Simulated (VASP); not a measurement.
Input of a VASP 6.6.1 run:

The input run.py:

```python
from ase.calculators.vasp import Vasp
from ase.dft.bandgap import bandgap
from ase.io import read

atoms = read('POSCAR')
calc = Vasp(
    directory='calc',
    xc='ms2',
    pp='PBE',
    setups='recommended',
    prec='Accurate',
    encut=520,
    ediff=1e-07,
    ismear=0,
    sigma=0.1,
    lreal=False,
    lasph=True,
    nelm=80,
    algo='Normal',
    isif=2,
    lwave=False,
    lcharg=False,
    lnoncollinear=True,
    lorbit=11,
    lsorbit=True,
    gga_compat=False,
    lmixtau=True,
    kpts=[6, 6, 6],
    gamma=True,
    nbands=40,
)
atoms.calc = calc

print('energy (eV):', atoms.get_potential_energy())
print('free energy (eV):', atoms.get_potential_energy(force_consistent=True))
print('forces (eV/A):')
print(atoms.get_forces())
print('stress (eV/A^3, Voigt):', atoms.get_stress())
print('Fermi level (eV):', calc.get_fermi_level())
gap, top, bottom = bandgap(calc)
print('band gap (eV):', gap, 'from (spin, k, band)', top, 'to', bottom)
```

Contents of POSCAR:

```
BiO2
1.0
    0.0000000000      2.7556970000      2.7556970000
    2.7556970000      0.0000000000      2.7556970000
    2.7556970000      2.7556970000      0.0000000000
Bi O
1 2
Direct
    0.0000000000      0.0000000000      0.0000000000
    0.2500000000      0.2500000000      0.2500000000
    0.7500000000      0.7500000000      0.7500000000
```

Potentials or basis: VASP PAW PBE potentials, release 64 (Bi_d, O).

Launch:

```console
$ python run.py
```

Question: What does it give for the pressure?

Answer: -4.5 GPa.

Caveat: the PAW data sets were made with another functional, which shifts forces and pressure a little.

The MS2 single point with spin-orbit coupling behind this (3 atoms in its input) took 16 min (wall time) on one MPI rank of Intel Xeon Platinum 8488C (Sapphire Rapids). The host was shared, so the time is rough.
